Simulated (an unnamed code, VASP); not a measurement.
# B2O3 (glassy B2O3) in two plane-wave programs

One calculation is typed for both programs; each brings its own data sets. How far apart do they land? Of the first pair: The structure shown is the start of the unnamed-code relaxation below; VASP solves that cell, so the two are compared at the walk's first step.

Program: the unnamed code. Level of theory: plane waves, with VASP 6.6.1 beside it; PBE. Results are calculated unless marked as measured.

## 1. Starting point

The cell holds 150 atoms: 60 B and 90 O. Its edges and angles: a = 10.982 Å, b = 11.750 Å, c = 12.040 Å, α = 90.6°, β = 91.5°, γ = 89.4°. As first built, before any earlier steps moved the atoms or strained the cell (in the runner's words): 150 atoms (60 B, 90 O) placed at random at 1.93 g/cm^3, melted at 3000 K for 20 ps at fixed volume with the Buckingham and Coulomb pair potential of Guillot and Sator (Geochim. Cosmochim. Acta 71, 1249 (2007)) with the boron terms of Wang et al. (J. Non-Cryst. Solids 498, 294 (2018)). Quenched from 3000 K to 300 K at 100 K/ps and fixed volume, held 10 ps at zero pressure.

## 2. The unnamed code: relaxation, PBE

The unnamed code runs on its default PAW (the set named soft_2) files.

The two programs are compared at the cell with which this relaxation starts, whose forces are those of its first step.

File input.yaml:

```yaml
crystal:
  lattice:
    - [10.98107, 0.05922, -0.15021]
    - [0.05922, 11.74992, -0.06553]
    - [-0.15021, -0.06553, 12.0392]
  atoms:
    - { symbol: B, position: [0.36482, 0.32786, 0.63108] }
    - { symbol: B, position: [0.38656, 0.70191, 0.95216] }
    - { symbol: B, position: [0.51294, 0.93792, 0.55862] }
    - { symbol: B, position: [0.45412, 0.98564, 0.99792] }
    - { symbol: B, position: [0.27507, 0.64562, 0.61399] }
    - { symbol: B, position: [0.28261, 0.88463, 0.90826] }
    - { symbol: B, position: [0.95497, 0.52459, 0.9948] }
    - { symbol: B, position: [0.89994, 0.59549, 0.50909] }
    - { symbol: B, position: [0.25191, 0.65987, 0.34285] }
    - { symbol: B, position: [0.89864, 0.99655, 0.17413] }
    - { symbol: B, position: [0.98795, 0.95666, 0.67614] }
    - { symbol: B, position: [0.96063, 0.13758, 0.77897] }
    - { symbol: B, position: [0.62913, 0.09421, 0.92633] }
    - { symbol: B, position: [0.71411, 0.42659, 0.34397] }
    - { symbol: B, position: [0.73785, 0.57182, 0.02505] }
    - { symbol: B, position: [0.67967, 0.7431, 0.47163] }
    - { symbol: B, position: [0.08406, 0.50324, 0.16228] }
    - { symbol: B, position: [0.72012, 0.77039, 0.08079] }
    - { symbol: B, position: [0.90786, 0.32922, 0.27963] }
    - { symbol: B, position: [0.76268, 0.43923, 0.53601] }
    - { symbol: B, position: [0.70757, 0.09835, 0.11821] }
    - { symbol: B, position: [0.77375, 0.74975, 0.27312] }
    - { symbol: B, position: [0.15996, 0.15568, 0.10479] }
    - { symbol: B, position: [0.46187, 0.34266, 0.96571] }
    - { symbol: B, position: [0.54251, 0.14907, 0.25357] }
    - { symbol: B, position: [0.97292, 0.77336, 0.87477] }
    - { symbol: B, position: [0.74389, 0.23633, 0.59638] }
    - { symbol: B, position: [0.59841, 0.14496, 0.73285] }
    - { symbol: B, position: [0.43135, 0.87956, 0.16481] }
    - { symbol: B, position: [0.37032, 0.26273, 0.31699] }
[... 114 atom lines left out ...]
    - { symbol: O, position: [0.2311, 0.07376, 0.14602] }
    - { symbol: O, position: [0.01948, 0.55042, 0.24117] }
    - { symbol: O, position: [0.13668, 0.22591, 0.45444] }
    - { symbol: O, position: [0.73727, 0.81031, 0.18365] }
    - { symbol: O, position: [0.59804, 0.9604, 0.48533] }
    - { symbol: O, position: [0.32618, 0.18169, 0.37856] }
kpoints:
  mp_grid: { grid: [1, 1, 1] }
hamiltonian:
  xc: pbe
scf:
  occupations: { method: fixed }
output:
  forces: true
  eigenvalues: true
  stress: true
relax:
  f_tol: 0.05
  max_steps: 70
```

Run with:

```bash
> dft run input.yaml --threads 4 --pin off --max-ram 8192MiB --backend cpu --events-out ev --progress --plain --runs-dir out
```

Numbers of over 12 decimals in the logs are rounded to 6 here.

What it wrote:

```text
Warning: output.stress: scf.convergence.dr2_threshold = 1e-7 eV (the SCF's general default) is looser than the 1.08e-8 eV advised for a printed stress (1e-10 eV for each atom of the cell: 150, of which 108 are counted). What an SCF threshold leaves in a stress goes as its square root, and in the free energy as the threshold itself, and one threshold admits the most on a small cell: [figures from the program's tests c [...]
Engine: dft, x86_64-unknown-linux-gnu
Pseudopotentials: kind: paw
Pseudopotential: B, paw, valence charge 3, recommended cutoff 420 eV (normal), B.paw
Pseudopotential: O, paw, valence charge 6, recommended cutoff 420 eV (normal), O.paw
Functional definition: PBE
  parameter kappa = 0.804
  parameter beta = 0.066725
  exchange = pbe_x(kappa = kappa, mu = beta*pi^2/3)
  correlation = pbe_c(beta = beta)
Crystal: 150 atoms, lattice volume = 1553.025 Å³
Basis set: ecut = 420 eV, 30349 PW (Γ), exchange–correlation on 150×160×162 points (8 copies of the dense FFT grid, shifted against one another)
Bands: 510, of which v1, the nominal top of the filled ones, is band 360 counted from 1 (359 counted from 0)
Symmetry: 1 space group operations
Space group: P1 (ITA 1), of the structure as read, at distance tolerance 1.2e-4 Å
k-points: 1
Non-local potential: B, projectors of the file, l = 0: 2, l = 1: 2, l = 2: 1
Non-local potential: O, projectors of the file, l = 0: 2, l = 1: 2, l = 2: 1
PAW form: soft (Blöchl's): semilocal exchange-correlation on the pseudo side does not see the compensation charge
PAW one-centre angular grid: B, 110 points (default); XC on 64 Gauss nodes
PAW one-centre angular grid: O, 110 points (default); XC on 64 Gauss nodes
Initial density: superposition of atomic densities (neutral atoms: chi_scale 0, normalization atom), corrected by the library's trained network
Initial wavefunctions: pseudopotential atomic-orbital guess
Functional: x = pbe(κ = 0.804, μ = 0.219515), c = pbe(β = 0.066725)
SCF iter   1: F=—  HF=-60538.983202 eV  |F-HF|=—  |Δ(HF+E_count)|=         —  Δρ=4.44e-3  dr2=2.49e-1  ethr=1.77e-3  ⟨swp⟩=5.0  Hψ=1780  notcnv=0  defer=146
preconditioner: auto → Resta (q_TF=auto, 2.400 Å⁻¹)  ε∞=3.0  [insulator: Δε(μ)=5.845 eV  Ē_g=18.098 eV  n_scr=360 (ndim 8)  ℏωp=25.3 eV  f_vac=0.168  ε∞_Penn≈3.0]
SCF iter   2: F=—  HF=-60538.982188 eV  |F-HF|=—  |Δ(HF+E_count)|=   1.01e-3  Δρ=2.06e-3  dr2=4.54e-2  ethr=3.46e-5  ⟨swp⟩=3.0  Hψ=817  notcnv=0  defer=148
SCF iter   3: F=—  HF=-60538.994521 eV  |F-HF|=—  |Δ(HF+E_count)|=   1.23e-2  Δρ=6.77e-4  dr2=7.78e-3  ethr=6.31e-6  ⟨swp⟩=4.0  Hψ=640  notcnv=0  defer=148
SCF iter   4: F=—  HF=-60538.995091 eV  |F-HF|=—  |Δ(HF+E_count)|=   5.70e-4  Δρ=1.88e-4  dr2=6.00e-4  ethr=1.08e-6  ⟨swp⟩=3.0  Hψ=872  notcnv=0  defer=148
SCF iter   5: F=—  HF=-60538.995193 eV  |F-HF|=—  |Δ(HF+E_count)|=   1.02e-4  Δρ=1.02e-4  dr2=1.25e-4  ethr=8.33e-8  ⟨swp⟩=2.0  Hψ=656  notcnv=0  defer=148
SCF iter   6: F=-60538.995207 eV  HF=-60538.995202 eV  |F-HF|=4.76e-6  |Δ(HF+E_count)|=   9.04e-6  Δρ=2.45e-5  dr2=7.70e-6  ethr=8.68e-9  ⟨swp⟩=18.0  Hψ=3798  notcnv=0
SCF 1 converged in 6 iterations: F = -60538.995207 eV  dr2 = 7.70e-6
  greatest PAW one-centre occupation: 0.873 electrons in one spin orbital (limit 2), on the O atom at site 74 (counted from 0), in its partial waves of l = 0
relax step   1: F+E_penalty+E_count = -60538.99520652 eV  Δ(F+E_penalty+E_count) = +0.000e0 eV  max|allowed force component| = 1.899e0 eV/Å  Δτ_max = 0.0000 Å  (6 SCF iters, dr2 threshold 6.25e-5 eV, accepted)
Initial density: handed on by an earlier stage of this run
Initial wavefunctions: those handed on with the density
iter 1 solved again at ethr=8.38e-4 eV; its pass at ethr=3.10e-3 eV (dr2=6.03e0 eV) is discarded
SCF iter   1: F=—  HF=-60545.898426 eV  |F-HF|=—  |Δ(HF+E_count)|=         —  Δρ=2.65e-2  dr2=6.20e0  ethr=8.38e-4  ⟨swp⟩=1.0  Hψ=1831  notcnv=0  defer=142
[...]
- { symbol: B, position: [0.137232, 0.800172, 0.411683] }
    - { symbol: B, position: [0.407546, 0.518265, 0.060784] }
    - { symbol: B, position: [0.748486, 0.845539, 0.885145] }
    - { symbol: B, position: [0.279677, 0.943251, 0.487090] }
    - { symbol: B, position: [0.082319, 0.316536, 0.422463] }
    - { symbol: B, position: [0.542477, 0.508760, 0.231372] }
    - { symbol: B, position: [0.205296, 0.455850, 0.533563] }
    - { symbol: B, position: [0.502529, 0.470674, 0.684161] }
    - { symbol: B, position: [0.121438, 0.282392, 0.783730] }
    - { symbol: B, position: [0.498836, 0.631798, 0.553146] }
    - { symbol: B, position: [0.626554, 0.033632, 0.410697] }
    - { symbol: B, position: [0.261176, 0.234132, 0.936933] }
    - { symbol: B, position: [0.054572, 0.484022, 0.799244] }
    - { symbol: B, position: [0.838410, 0.104697, 0.473398] }
    - { symbol: B, position: [0.218193, 0.141234, 0.443171] }
    - { symbol: B, position: [0.188792, 0.977166, 0.751558] }
    - { symbol: B, position: [0.857276, 0.283225, 0.895891] }
    - { symbol: O, position: [0.510898, 0.807309, 0.237823] }
    - { symbol: O, position: [0.871512, 0.232012, 0.795054] }
    - { symbol: O, position: [0.529368, 0.523338, 0.587236] }
    - { symbol: O, position: [0.649633, 0.505443, 1.002136] }
    - { symbol: O, position: [0.304932, 0.388388, 0.555251] }
    - { symbol: O, position: [0.373584, 0.631084, 0.052892] }
    - { symbol: O, position: [0.240547, 0.834382, 0.468391] }
    - { symbol: O, position: [0.102380, 0.417666, 0.478156] }
    - { symbol: O, position: [0.150575, 0.881953, 0.114198] }
    - { symbol: O, position: [0.526798, 0.871886, 0.651157] }
    - { symbol: O, position: [0.889751, 0.701801, 0.246750] }
    - { symbol: O, position: [0.950169, 0.515345, 0.854092] }
    - { symbol: O, position: [0.503327, 0.957081, 0.114318] }
    - { symbol: O, position: [0.178649, 0.926236, 0.853733] }
    - { symbol: O, position: [0.347651, 0.708197, 0.308397] }
    - { symbol: O, position: [0.508047, 0.527149, 0.784593] }
    - { symbol: O, position: [0.542204, 0.615036, 0.275071] }
    - { symbol: O, position: [0.753981, 0.753027, 0.566324] }
    - { symbol: O, position: [0.847842, 0.193853, 0.547724] }
    - { symbol: O, position: [0.767928, 0.362249, 0.912556] }
    - { symbol: O, position: [0.853259, 0.582971, 0.016812] }
    - { symbol: O, position: [0.682379, 0.687338, 0.072197] }
    - { symbol: O, position: [0.890197, 0.328982, 0.158852] }
    - { symbol: O, position: [0.657137, 0.175992, 0.634354] }
[...]
- { symbol: O, position: [0.903132, 0.876720, 0.631001] }
    - { symbol: O, position: [0.994173, 0.994209, 0.270232] }
    - { symbol: O, position: [0.216456, 0.074508, 0.157586] }
    - { symbol: O, position: [0.018049, 0.543439, 0.222036] }
    - { symbol: O, position: [0.126200, 0.215800, 0.461685] }
    - { symbol: O, position: [0.751427, 0.839409, 0.190231] }
    - { symbol: O, position: [0.608095, 0.954219, 0.491696] }
    - { symbol: O, position: [0.326545, 0.164811, 0.394522] }
```

Elapsed: 89 s, on 4 threads of AMD EPYC 9R45 (Zen 5), shared host; peak memory 2.3 GiB.

The column dr2 measures how far the density is from self-consistency, as an energy; F and HF (Harris–Foulkes) agree once it is small.

## 3. VASP: single point, PBE, start cell, pair 1

The same cell, functional and mesh now go to VASP, with its own data sets.

Lines of VASP's logs that name or quote its potential files are left out.

File INCAR:

```
SYSTEM = B2O3
PREC = Accurate
ENCUT = 520
EDIFF = 1E-06
NELM = 120
ISMEAR = 0
SIGMA = 0.01
LREAL = Auto
ALGO = Normal
GGA = PE
NBANDS = 465
LORBIT = 11
LWAVE = .FALSE.
LCHARG = .FALSE.
ISIF = 2
LASPH = .TRUE.
GGA_COMPAT = .FALSE.
EFERMI = MIDGAP
```

File POSCAR:

```
B2O3
1.0
   10.9810700000      0.0592200000     -0.1502100000
    0.0592200000     11.7499200000     -0.0655300000
   -0.1502100000     -0.0655300000     12.0392000000
B O
60 90
Direct
    0.3648167592      0.3278618191      0.6310788018
    0.3865613252      0.7019114152      0.9521614087
    0.5129432861      0.9379238091      0.5586177951
    0.4541204511      0.9856408319      0.9979236558
    0.2750728058      0.6456167217      0.6139881346
    0.2826083117      0.8846342951      0.9082597415
    0.9549673013      0.5245938885      0.9948021692
    0.8999400821      0.5954905252      0.5090871897
    0.2519082711      0.6598725077      0.3428533945
    0.8986410578      0.9965508898      0.1741302456
    0.9879464869      0.9566619423      0.6761403996
    0.9606315262      0.1375802987      0.7789730296
    0.6291340491      0.0942087356      0.9263302980
    0.7141112186      0.4265859404      0.3439697673
    0.7378515775      0.5718205806      0.0250518380
    0.6796730848      0.7430991783      0.4716334128
    0.0840604658      0.5032422394      0.1622785722
    0.7201222568      0.7703923570      0.0807905322
    0.9078630163      0.3292159118      0.2796318379
    0.7626763889      0.4392335531      0.5360110801
    0.7075659770      0.0983533596      0.1182079026
    0.7737520495      0.7497477439      0.2731208274
    0.1599590767      0.1556771737      0.1047934230
    0.4618736078      0.3426602552      0.9657064058
    0.5425118341      0.1490724005      0.2535682950
    0.9729198290      0.7733590789      0.8747691298
    0.7438880530      0.2363273677      0.5963789917
    0.5984112904      0.1449614568      0.7328465915
    0.4313486034      0.8795596741      0.1648141421
    0.3703242701      0.2627287635      0.3169930747
[... 114 atom lines left out ...]
    0.2311036493      0.0737607272      0.1460186407
    0.0194817531      0.5504165277      0.2411701068
    0.1366791888      0.2259066896      0.4544433390
    0.7372687814      0.8103096681      0.1836537923
    0.5980406719      0.9603969734      0.4853284689
    0.3261798807      0.1816940792      0.3785635169
```

File KPOINTS:

```
Automatic mesh
0
Gamma
1 1 1
0 0 0
```

Potentials, in the order of the species: B and O (PBE family, release 64).

Run with:

```bash
> export OMP_NUM_THREADS=3
> mpirun -np 1 vasp_gam
```

What it wrote:

```text
[banner, memory and clock lines left out]
running    1 mpi-ranks, on    1 nodes
[...]
Offloading initialized ...    1 GPUs detected
[...]
LDA part: xc-table for (Slater+PW92), standard interpolation
 POSCAR, INCAR and KPOINTS ok, starting setup
[...]
entering main loop
       N       E                     dE             d eps       ncg     rms          rms(c)
DAV:   1     0.679782760639E+04    0.67978E+04   -0.45000E+05   962   0.155E+03
DAV:   2    -0.757260394241E+03   -0.75551E+04   -0.72559E+04  1123   0.406E+02
DAV:   3    -0.130788384944E+04   -0.55062E+03   -0.54543E+03  1076   0.115E+02
DAV:   4    -0.131763458812E+04   -0.97507E+01   -0.97173E+01  1068   0.164E+01
[...]
DAV:  16    -0.118703704699E+04    0.22051E-05   -0.69600E-05  1052   0.216E-02    0.122E-02
DAV:  17    -0.118703704400E+04    0.29848E-05   -0.83069E-06  1076   0.115E-02    0.612E-03
DAV:  18    -0.118703704391E+04    0.99237E-07   -0.65786E-06  1052   0.616E-03
   1 F= -.11870370E+04 E0= -.11870370E+04  d E =0.000000E+00
```

From OUTCAR (step 3):

```text
  FREE ENERGIE OF THE ION-ELECTRON SYSTEM (eV)
  ---------------------------------------------------
  free  energy   TOTEN  =     -1187.0370439054 eV

  energy  without entropy=    -1187.0370439054  energy(sigma->0) =    -1187.03704391
```

The run ends at a pressure of 21.56 GPa, with forces up to 2.0 eV/Å.

## 4. Comparison

Known differences besides the potentials themselves: fixed occupations in the unnamed code, narrow Gaussian smearing in VASP; the cutoff is 420 eV in the unnamed code and 520 eV in VASP (PREC = Accurate, projectors in real space). Total energies have different zeros and are not compared.

Forces on 10 of the 150 atoms, those with the largest forces and the largest differences (eV/Å; atoms numbered as in POSCAR):

| atom | unnamed code x, y, z | VASP x, y, z |
| --- | --- | --- |
| B20 | -0.084, 0.104, 0.127 | -0.114, 0.099, 0.235 |
| B41 | -0.022, 0.113, 0.103 | 0.004, 0.210, 0.173 |
| B53 | 0.105, 0.208, -0.115 | 0.141, 0.282, -0.194 |
| O95 | -0.352, -0.625, 1.899 | -0.355, -0.627, 1.896 |
| O96 | 0.722, -1.684, 0.655 | 0.704, -1.662, 0.652 |
| O108 | -1.733, -0.961, -0.083 | -1.727, -0.966, -0.093 |
| O109 | 1.209, 0.975, -1.177 | 1.196, 0.969, -1.175 |
| O125 | -1.705, 0.929, 0.486 | -1.693, 0.931, 0.486 |
| O131 | -1.192, 0.362, -1.629 | -1.183, 0.348, -1.623 |
| O148 | -0.275, 1.837, 0.388 | -0.264, 1.821, 0.381 |

The forces differ by 30 meV/Å r.m.s., which is 4.5 % of the r.m.s. force of 0.658 eV/Å (both taken over all components).

## 5. The unnamed code: relaxation, PBE

This run makes the geometry at which the two programs are then compared.

The structure compared here is the end of the unnamed-code relaxation.

This is the run of step 2 again, met here at its other cell.

## 6. VASP: single point, PBE, relaxed atoms in a fixed cell, pair 2

The same cell, functional and mesh now go to VASP, with its own data sets.

INCAR: that of step 3 with these lines changed.

```diff
@@ -2,3 +2,3 @@
 PREC = Accurate
-ENCUT = 520
+ENCUT = 600
 EDIFF = 1E-06
```

File POSCAR:

```
B2O3
1.0
   10.9810700000      0.0592200000     -0.1502100000
    0.0592200000     11.7499200000     -0.0655300000
   -0.1502100000     -0.0655300000     12.0392000000
B O
60 90
Direct
    0.3664100000      0.3179500000      0.6273300000
    0.3771000000      0.6965900000      0.9593500000
    0.5091600000      0.9280400000      0.5540600000
    0.4618700000      0.9902300000      0.0117600000
    0.2746300000      0.6499300000      0.6155300000
    0.2733700000      0.8858800000      0.9195800000
    0.9489700000      0.5328200000      0.9663600000
    0.9155900000      0.5932100000      0.5035000000
    0.2529500000      0.6422500000      0.3338900000
    0.9235000000      0.0193200000      0.1783800000
    0.9758900000      0.9575000000      0.6784000000
    0.9548600000      0.1505700000      0.7621000000
    0.6360900000      0.1051800000      0.9303600000
    0.7105600000      0.4133700000      0.3447200000
    0.7308200000      0.5906400000      0.0273400000
    0.6850500000      0.7332600000      0.4725400000
    0.0852600000      0.5047800000      0.1366300000
    0.7238400000      0.7975800000      0.0860400000
    0.9040300000      0.3264300000      0.2745200000
    0.7675600000      0.4449100000      0.5401700000
    0.7233400000      0.1167800000      0.1241000000
    0.7879900000      0.7643200000      0.2737200000
    0.1499900000      0.1468500000      0.0910700000
    0.4459800000      0.3403100000      0.9747300000
    0.5471900000      0.1528600000      0.2585000000
    0.9698600000      0.7767100000      0.8829100000
    0.7494100000      0.2431300000      0.6005500000
    0.6017400000      0.1433800000      0.7286200000
    0.4442700000      0.8957600000      0.1940600000
    0.3563300000      0.2460900000      0.3209800000
[... 114 atom lines left out ...]
    0.2164600000      0.0745100000      0.1575900000
    0.0180500000      0.5434400000      0.2220400000
    0.1262000000      0.2158000000      0.4616900000
    0.7514300000      0.8394100000      0.1902300000
    0.6081000000      0.9542200000      0.4917000000
    0.3265500000      0.1648100000      0.3945200000
```

KPOINTS is that of step 3.

What it wrote:

```text
[... set-up lines as in an earlier step ...]
 entering main loop
       N       E                     dE             d eps       ncg     rms          rms(c)
DAV:   1     0.726699356212E+04    0.72670E+04   -0.48067E+05   930   0.174E+03
DAV:   2    -0.698941058636E+03   -0.79659E+04   -0.76499E+04  1131   0.426E+02
DAV:   3    -0.129712236639E+04   -0.59818E+03   -0.59220E+03  1076   0.120E+02
DAV:   4    -0.130844861745E+04   -0.11326E+02   -0.11283E+02  1076   0.177E+01
[...]
DAV:  16    -0.119617363825E+04    0.16758E-05   -0.53718E-05  1028   0.195E-02    0.107E-02
DAV:  17    -0.119617363634E+04    0.19140E-05   -0.72538E-06  1076   0.101E-02    0.560E-03
DAV:  18    -0.119617363629E+04    0.50721E-07   -0.44768E-06   988   0.511E-03
   1 F= -.11961736E+04 E0= -.11961736E+04  d E =0.000000E+00
```

OUTCAR, selected parts (step 6):

```text
  FREE ENERGIE OF THE ION-ELECTRON SYSTEM (eV)
  ---------------------------------------------------
  free  energy   TOTEN  =     -1196.1736362855 eV

  energy  without entropy=    -1196.1736362855  energy(sigma->0) =    -1196.17363629
```

The run ends at a pressure of 3.94 GPa, with forces up to 0.12 eV/Å.

## 7. Side by side

What differs besides the data sets and the points named for the pairs above, as far as they apply: the cutoff is 420 eV in the unnamed code and 600 eV in VASP (PREC = Accurate, projectors in real space). Total energies have different zeros and are not compared.

Compared:

| quantity | unnamed code | VASP | difference |
| --- | --- | --- | --- |
| pressure (GPa) | 4.07 | 3.94 | +0.13 |
| gap on the k mesh (eV) | 5.793 | 5.760 | +0.033 |

Forces on 7 of the 150 atoms, those with the largest forces and the largest differences (eV/Å; atoms numbered as in POSCAR):

| atom | unnamed code x, y, z | VASP x, y, z |
| --- | --- | --- |
| B11 | -0.010, 0.005, 0.004 | -0.064, -0.035, -0.044 |
| B20 | 0.008, 0.002, 0.006 | -0.023, 0.013, 0.088 |
| B35 | 0.004, -0.005, 0.003 | -0.014, -0.082, 0.024 |
| B41 | 0.034, 0.007, 0.015 | 0.034, 0.085, 0.083 |
| B43 | 0.019, -0.021, 0.018 | 0.067, -0.062, 0.000 |
| B51 | -0.006, -0.009, -0.011 | 0.033, -0.071, 0.012 |
| B60 | -0.005, -0.014, -0.034 | -0.038, 0.011, -0.083 |

The forces differ by 23 meV/Å r.m.s., which is 92.6 % of the r.m.s. force of 0.025 eV/Å (both taken over all components). A gap on the mesh is an upper bound, since the band edges may lie between its points.

## 8. What came out

| Quantity | Value |
| --- | --- |
| r.m.s. force difference (single point, PBE, start cell, pair 1) | 4.5 % of the r.m.s. force |
| r.m.s. force difference (single point, PBE, relaxed atoms in a fixed cell, pair 2) | 23 meV/Å |

What this shows: The r.m.s. force difference is 23 meV/Å (single point, PBE, relaxed atoms in a fixed cell, pair 2), beyond the 12 meV/Å picked in this series as the mark of a large difference. What causes the difference of the single point, PBE, start cell, pair 1 pair stays open here. What causes the difference of the single point, PBE, relaxed atoms in a fixed cell, pair 2 pair stays open here. Such differences can come from data sets, numerical settings and the points named under the comparisons, not from the functional's error against experiment.

[Lines on the potential files, build, host, timing and source positions are cut from VASP's logs without a mark.]

[Logs are printed without paths, hosts, clocks, repeated set-up lines and the standing remarks that a program may print on its own settings, such as how far it seeks lower states.]

[Hosts, paths, dates, database ids (printed as entryN), source tags and the programs' standing remarks are cut or masked in the printed files.]

[VASP runs that did not converge can be left out without a line of their own.]
